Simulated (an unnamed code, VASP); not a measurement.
CsMg3: VASP beside the unnamed code

```
CELL_PARAMETERS angstrom
3.75260 0.00000 0.00000
0.00000 4.90076 0.00000
0.00000 0.00000 8.43452
ATOMIC_POSITIONS crystal
Cs 0.50000 0.00000 0.13759
Mg 0.50000 0.50000 0.74904
Mg 0.00000 0.50000 0.44918
Mg 0.00000 0.00000 0.66419
```

The cell comes from a database or a generator and needn't be the stable form of this composition.

Alike in both runs: task relaxation of cell and atoms; functional PBEsol; k mesh 5 × 5 × 3; occupations fermi-dirac, width 0.05 eV; no spin polarisation.

```csv
,VASP,unnamed code
version,VASP 6.6.1,unnamed code
potentials or method,"VASP PAW PBE potentials, release 64 (Cs_sv, Mg)",unnamed-code PAW
plane-wave cutoff (eV),600,420
valence electrons in the cell,15,39
```

The unnamed code gave:

| Item | Value |
| --- | --- |
| gap on the k mesh at the Fermi level, each at its own relaxed structure (eV) | none |
| relaxed volume (Å³/atom) | 35.85 |
| relaxed cell length with the largest relative difference (Å) | 7.903 |
| energy change over the relaxation (meV/atom) | -17 |

Q: Which values does VASP return?

A: gap on the k mesh at the Fermi level, each at its own relaxed structure (eV): none; relaxed volume (Å³/atom): 35.96; relaxed cell length with the largest relative difference (Å): 7.919; energy change over the relaxation (meV/atom): -16.

A gap of «none» marks a metal or a gap that the smearing closes. The two sets of potentials don't hold the same shells in valence.

Caveats: the PAW data sets were made with another functional, which shifts forces and pressure a little (VASP); the plane-wave basis is chosen anew once the cell has moved, so the energies of steps on either side of that aren't comparable (unnamed code); the PAW data sets come from PBE, with cores solved anew for the run's functional, which leaves a small shift of forces and pressure (unnamed code). Spin-orbit coupling is left out, which matters for the levels of Cs.

How long it took:

- unnamed code: 38 s of wall time on 2 threads of an Arm Neoverse V1, started by `dft run input.yaml --threads 2 --pin off --max-ram 5632MiB --backend cpu --events-out ev --progress --plain --runs-dir out`.

Each run was timed once on a host shared with other jobs, which can slow it. The unnamed code's time covers its whole relaxation, of 9 steps. The unnamed code was a development build. These times show the scale of the cost.
